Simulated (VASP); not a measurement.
# ZnAg (R-3m) in VASP: single point with PBEsol

Aim: the single point of ZnAg with PBEsol.

Program: VASP 6.6.1. These are calculated values, not measurements. Logs are shortened: lines on timing, memory, paths and dates and some standing lists are left out, and cuts for length are marked.

### Step 1. The cell of the first run

It takes space group R-3m (No. 166, trigonal). Conventional cell: a = 5.623 Å, b = 5.623 Å, c = 3.444 Å, α = 90.00°, β = 90.00°, γ = 120.00°. Zn (site symmetry -3m) has 2 Ag at 1.72 Å within 2.3 Å. Ag (site symmetry -3m) has 2 Zn at 1.72 Å within 2.3 Å.

### Step 2. Single point, PBEsol

Contents of INCAR:

```
SYSTEM = ZnAg
  PREC = Accurate
  ENCUT = 630
  EDIFF = 1E-6
  ISMEAR = 0
  SIGMA = 0.15
  LREAL = .FALSE.
  LASPH = .TRUE.
  NELM = 120
  ALGO = Normal
  ISIF = 2
  LWAVE = .FALSE.
  LCHARG = .FALSE.
  GGA = PS
  NBANDS = 22
  GGA_COMPAT = .FALSE.
```

Contents of KPOINTS:

```
Automatic mesh
0
G
  16 16 16
  0 0 0
```

Contents of POSCAR:

```
ZnAg
1.0
    3.3135923612     -0.6627184722     -0.6627184722
   -0.6627184722      3.3135923612     -0.6627184722
   -0.6627184722     -0.6627184722      3.3135923612
Zn Ag
1 1
Direct
    0.5000000000      0.5000000000      0.5000000000
    0.0000000000      0.0000000000      0.0000000000
```

Potentials or basis: VASP PAW PBE potentials, release 64 (Zn, Ag_sv_GW).

Command:

```bash
$ cat potpaw_PBE.64/Zn/POTCAR potpaw_PBE.64/Ag_sv_GW/POTCAR > POTCAR
$ mpirun -np 1 vasp_std > vasp.out
```

OUTCAR:

```text
SYSTEM = ZnAg
   PREC = Accurate
   ENCUT = 630
   EDIFF = 1E-6
   ISMEAR = 0
   LREAL = .FALSE.
   LASPH = .TRUE.
   NELM = 120
   ISIF = 2
   GGA = PS

 ion  position               nearest neighbor table
   1  0.500  0.500  0.500-   2 1.72   2 1.72
   2  0.000  0.000  0.000-   1 1.72   1 1.72

  LATTYP: Found a body centered cubic cell.
 ALAT       =     3.9763108334

  Lattice vectors:

 A1 = (   3.3135923612,  -0.6627184722,  -0.6627184722)
 A2 = (  -0.6627184722,   3.3135923612,  -0.6627184722)
 A3 = (  -0.6627184722,  -0.6627184722,   3.3135923612)

Analysis of symmetry for initial positions (statically):
=====================================================================
 Subroutine PRICEL returns:
 Original cell was already a primitive cell.

 Routine SETGRP: Setting up the symmetry group for a
 body centered cubic supercell.

 Subroutine GETGRP returns: Found 12 space group operations
 (whereof 12 operations were pure point group operations)
 out of a pool of 48 trial point group operations.

The static configuration has the point symmetry D_3d.

Analysis of symmetry for dynamics (positions and initial velocities):
=====================================================================
 Subroutine PRICEL returns:
 Original cell was already a primitive cell.

 Routine SETGRP: Setting up the symmetry group for a
 body centered cubic supercell.

 Subroutine GETGRP returns: Found 12 space group operations
 (whereof 12 operations were pure point group operations)
 out of a pool of 48 trial point group operations.

The dynamic configuration has the point symmetry D_3d.

 Subroutine INISYM returns: Found 12 space group operations
 (whereof 12 operations are pure point group operations),
 and found     1 'primitive' translations

----------------------------------------------------------------------------------------

                                     Primitive cell

  volume of cell :      31.4348

  direct lattice vectors                    reciprocal lattice vectors
     3.313592361 -0.662718472 -0.662718472     0.335319191  0.083829798  0.083829798
    -0.662718472  3.313592361 -0.662718472     0.083829798  0.335319191  0.083829798
    -0.662718472 -0.662718472  3.313592361     0.083829798  0.083829798  0.335319191

  length of vectors
     3.443586195  3.443586195  3.443586195     0.355659711  0.355659711  0.355659711

  position of ions in fractional coordinates (direct lattice)
     0.500000000  0.500000000  0.500000000
     0.000000000  0.000000000  0.000000000

  ion indices of the primitive-cell ions
   primitive index   ion index
                 1           1
                 2           2

----------------------------------------------------------------------------------------

 KPOINTS: Automatic mesh

Automatic generation of k-mesh.
 Grid dimensions read from file:
 generate k-points for:   16   16   16

 Generating k-lattice:

  Cartesian coordinates                     Fractional coordinates (reciprocal lattice)
     0.020957449  0.005239362  0.005239362     0.062500000 -0.000000000 -0.000000000
     0.005239362  0.020957449  0.005239362    -0.000000000  0.062500000 -0.000000000
     0.005239362  0.005239362  0.020957449    -0.000000000 -0.000000000  0.062500000

  Length of vectors
     0.022228732  0.022228732  0.022228732

  Shift w.r.t. Gamma in fractional coordinates (k-lattice)
     0.000000000  0.000000000  0.000000000

 Subroutine IBZKPT returns following result:
 ===========================================

 Found    417 irreducible k-points:

 Following reciprocal coordinates:
            Coordinates               Weight
  0.000000  0.000000  0.000000      1.000000
  0.062500  0.000000  0.000000      6.000000
  0.062500  0.000000 -0.062500      6.000000
  0.125000  0.000000  0.000000      6.000000
  0.125000  0.000000 -0.125000      6.000000
  0.187500  0.000000  0.000000      6.000000
[... 16 lines left out ...]
  0.187500 -0.062500  0.000000     12.000000
  0.187500 -0.125000 -0.062500     12.000000
 [... further k-points ...]
   k-points           NKPTS =    417   k-points in BZ     NKDIM =    417   number of bands    NBANDS=     22
   number of dos      NEDOS =    301   number of ions     NIONS =      2
   total plane-waves  NPLWV =  21952
   dimension x,y,z NGX =    28 NGY =   28 NGZ =   28
   dimension x,y,z NGXF=    56 NGYF=   56 NGZF=   56
   ions per type =               1   1
   NGX,Y,Z   is equivalent  to a cutoff of  13.52, 13.52, 13.52 a.u.
   NGXF,Y,Z  is equivalent  to a cutoff of  27.04, 27.04, 27.04 a.u.
 SYSTEM =  ZnAg
   PREC   = accura    normal or accurate (medium, high low for compatibility)
   ISTART =      0    job   : 0-new  1-cont  2-samecut
   ICHARG =      2    charge: 1-file 2-atom 10-const
   ISPIN  =      1    spin polarized calculation?
   LNONCOLLINEAR =      F non collinear calculations
   LSORBIT =      F    spin-orbit coupling
   LASPH  =      T    aspherical Exc in radial PAW
   ENCUT  =  630.0 eV  46.30 Ry    6.80 a.u.   7.05  7.05  7.05*2*pi/ulx,y,z
   NELM   =    120;   NELMIN=  2; NELMDL= -5     # of ELM steps
   EDIFF  = 0.1E-05   stopping-criterion for ELM
   LREAL  =      F    real-space projection
   EDIFFG = 0.1E-04   stopping-criterion for IOM
   NSW    =      0    number of steps for IOM
   IBRION =     -1    ionic relax: 0-MD 1-quasi-New 2-CG
   NFREE  =      0    steps in history (QN), initial steepest desc. (CG)
   ISIF   =      2    stress and relaxation
   ISYM   =      2    0-nonsym 1-usesym 2-fastsym
   POTIM  = 0.5000    time-step for ionic-motion
   TEBEG  =    0.0;   TEEND  =   0.0 temperature during run
   PSTRESS=    0.0 pullay stress
   NELECT =      31.0000    total number of electrons
   NUPDOWN=      -1.0000    fix difference up-down
   EMIN   =  10.00;   EMAX   =-10.00  energy-range for DOS
   EFERMI =   0.00;   METHOD = LEGACY
   ISMEAR =     0;   SIGMA  =   0.15  broadening in eV -4-tet -1-fermi 0-gaus
   EFERMI_NEDOS =   21; number of points for ismear=-14 and -15
   IALGO  =     38    algorithm
   IMIX   =      4    mixing-type and parameters
     AMIX     =   0.40;   BMIX     =  1.00
     AMIX_MAG =   1.60;   BMIX_MAG =  1.00
  volume/ion in A,a.u.               =      15.72       106.07
  Fermi-wavevector in a.u.,A,eV,Ry     =   1.629515  3.079337 36.127817  2.655320
  Thomas-Fermi vector in A             =   2.721969
   LORBIT       =      0    0 simple, 1 ext, 2 COOP (PROOUT), +10 PAW based schemes
   GGA     = PS    functional components
   LHFCALC =     F    Hartree Fock is set to
   AEXX    =    0.0000 exact exchange contribution
   IVDW    =     0    specifies the selected vdW correction
   LEPSILON=     F    determine dielectric tensor
   LRPA    =     F    only Hartree local field effects (RPA)
 non-spin polarized calculation
 Gauss-broadening in eV      SIGMA  =   0.15
  energy-cutoff  :      630.00
  volume of cell :       31.43
 maximum number of plane-waves:      1157
   NGX = 15   NGY = 15   NGZ = 15

 number of electron      30.9999997 magnetization

 Free energy of the ion-electron system (eV)
  ---------------------------------------------------
  ext. energy  EPLUGINS =         0.00000000
  ---------------------------------------------------
  free energy    TOTEN  =        10.77895925 eV

  energy without entropy =       10.78474421  energy(sigma->0) =       10.78185173

 E-fermi :   5.8354     XC(G=0): -12.0158

 val. band max:        5.8171020583   @ k =  -0.3750  -0.3750   0.1250
 cond. band min:       5.8530072770   @ k =   0.5000   0.5000   0.3125
 fundamental gap:      0.0359052187
 Fermi energy:         5.8353927316

 k-point     1 :       0.0000    0.0000    0.0000
  band No.  band energies     occupation
      1     -88.3613      2.00000
      2     -52.9345      2.00000
      3     -51.4598      2.00000
      4     -51.4598      2.00000
      5      -8.0428      2.00000
      6      -6.0466      2.00000
[... 14 lines left out ...]
     21      17.4378      0.00000
     22      19.3920      0.00000

 k-point     2 :       0.0625    0.0000    0.0000
  band No.  band energies     occupation
      1     -88.3600      2.00000
      2     -52.9440      2.00000
      3     -51.4603      2.00000
      4     -51.4600      2.00000
      5      -7.9383      2.00000
      6      -5.9973      2.00000
[... 14 lines left out ...]
     21      17.3155      0.00000
     22      19.8217      0.00000

 k-point     3 :       0.0625    0.0000   -0.0625
  band No.  band energies     occupation
      1     -88.3612      2.00000
      2     -52.9345      2.00000
      3     -51.4602      2.00000
      4     -51.4598      2.00000
      5      -8.0432      2.00000
      6      -6.0450      2.00000
[... 14 lines left out ...]
     21      17.2948      0.00000
     22      19.7702      0.00000

 k-point     4 :       0.1250    0.0000    0.0000
  band No.  band energies     occupation
      1     -88.3566      2.00000
      2     -52.9711      2.00000
      3     -51.4622      2.00000
      4     -51.4610      2.00000
      5      -7.6299      2.00000
      6      -5.8506      2.00000
[... 14 lines left out ...]
     21      17.3785      0.00000
     22      20.3442      0.00000

 k-point     5 :       0.1250    0.0000   -0.1250
  band No.  band energies     occupation
      1     -88.3612      2.00000
      2     -52.9346      2.00000
      3     -51.4616      2.00000
      4     -51.4602      2.00000
      5      -8.0444      2.00000
      6      -6.0408      2.00000
[... 14 lines left out ...]
     21      17.1127      0.00000
     22      20.4155      0.00000

 k-point     6 :       0.1875    0.0000    0.0000
  band No.  band energies     occupation
      1     -88.3513      2.00000
      2     -53.0117      2.00000
      3     -51.4649      2.00000
      4     -51.4625      2.00000
      5      -7.1310      2.00000
      6      -5.6092      2.00000
[... 14 lines left out ...]
     21      17.5944      0.00000
     22      20.8400      0.00000

 k-point     7 :       0.1875    0.0000   -0.1875
  band No.  band energies     occupation
      1     -88.3611      2.00000
      2     -52.9349      2.00000
      3     -51.4636      2.00000
      4     -51.4607      2.00000
      5      -8.0464      2.00000
      6      -6.0346      2.00000
[... 324 lines left out ...]
      6      -6.0419      2.00000
[... 14 lines left out ...]
     21      17.4832      0.00000
     22      20.2502      0.00000

 k-point    21 :       0.1250    0.0625    0.0000
  band No.  band energies     occupation
      1     -88.3514      2.00000
      2     -53.0116      2.00000
      3     -51.4636      2.00000
      4     -51.4627      2.00000
      5      -7.1303      2.00000
      6      -5.6157      2.00000
[... 14 lines left out ...]
     21      17.4331      0.00000
     22      20.6823      0.00000

 k-point    22 :       0.1875    0.0000   -0.1250
  band No.  band energies     occupation
      1     -88.3599      2.00000
      2     -52.9443      2.00000
      3     -51.4631      2.00000
      4     -51.4607      2.00000
      5      -7.9409      2.00000
      6      -5.9880      2.00000
[... 14 lines left out ...]
     21      17.6333      0.00000
     22      20.7086      0.00000

 k-point    23 :       0.1875   -0.0625    0.0000
  band No.  band energies     occupation
      1     -88.3565      2.00000
      2     -52.9713      2.00000
      3     -51.4636      2.00000
      4     -51.4612      2.00000
      5      -7.6311      2.00000
      6      -5.8440      2.00000
[... 14 lines left out ...]
     21      17.6657      0.00000
     22      20.9442      0.00000

 k-point    24 :       0.1875   -0.1250   -0.0625
  band No.  band energies     occupation
      1     -88.3611      2.00000
      2     -52.9348      2.00000
      3     -51.4628      2.00000
      4     -51.4606      2.00000
      5      -8.0456      2.00000
      6      -6.0360      2.00000
[... 14 lines left out ...]
     21      17.5180      0.00000
     22      20.8602      0.00000

 [... further k-points ...]

------------------------ aborting loop because EDIFF is reached ----------------------------------------

  FORCE on cell =-STRESS in cart. coord.  units (eV):
  Direction    XX          YY          ZZ          XY          YZ          ZX
  --------------------------------------------------------------------------------------
  -------------------------------------------------------------------------------------
  Total       33.4316125     33.4316125     33.4316125     33.9815563     33.9815563     33.9815563
  in kB     1703.9502974   1703.9502974   1703.9502974   1731.9799634   1731.9799634   1731.9799634
  external PRESSURE =    1703.9502974 kB  Pullay stress =       0.0000000 kB

 VOLUME and BASIS-vectors are now :
 -----------------------------------------------------------------------------
  energy-cutoff  :      630.00
  volume of cell :       31.43
      direct lattice vectors                 reciprocal lattice vectors
     3.313592361 -0.662718472 -0.662718472     0.335319191  0.083829798  0.083829798
    -0.662718472  3.313592361 -0.662718472     0.083829798  0.335319191  0.083829798
    -0.662718472 -0.662718472  3.313592361     0.083829798  0.083829798  0.335319191

 POSITION                                       TOTAL-FORCE (eV/Angst)
 -----------------------------------------------------------------------------------
      0.99408      0.99408      0.99408        -0.000000      0.000000      0.000000
      0.00000      0.00000      0.00000         0.000000     -0.000000     -0.000000
 -----------------------------------------------------------------------------------
    total drift:                               -0.000000      0.000000      0.000000

  FREE ENERGIE OF THE ION-ELECTRON SYSTEM (eV)
  ---------------------------------------------------
  free  energy   TOTEN  =        10.7789592482 eV

  energy  without entropy=       10.7847442121  energy(sigma->0) =       10.78185173
```

Run time: 5.8 min. Hardware: 1 thread of Intel Xeon 6975P-C (Granite Rapids), shared host; peak memory 0.55 GiB.

Results:

* Free energy: 10.7790 eV
* Pressure: 170.4 GPa
* Band gap on the k mesh: zero (an odd number of electrons rules out a gap without spin polarisation)

Levels at points of the mesh, in eV from the Fermi level:
```tsv
k point	band 11	band 12	band 13	band 14	band 15	band 16	band 17	band 18	band 19	band 20
(0.00, 0.00, 0.00)	-5.64	-5.64	-3.88	-3.88	-3.49	7.21	7.21	8.35	11.43	11.60
(0.50, 0.00, 0.00)	-7.89	-7.88	-6.17	-5.79	-4.27	-2.75	6.67	7.36	7.50	8.49
(0.50, 0.00, 0.50)	-5.36	-4.82	-3.86	-3.79	-3.61	-2.17	3.97	5.15	10.25	10.54
(0.50, 0.50, 0.50)	-8.31	-8.02	-5.77	-5.77	-0.75	1.47	2.77	2.77	3.91	3.91
```

Caveat: atoms lie so close that the PAW spheres overlap strongly, which falsifies energies and pressures; the cell stands under pressure; the PAW data sets were made with another functional, which shifts forces and pressure a little.

The gap in the log of VASP goes by the Fermi energy; the results here count the filled bands.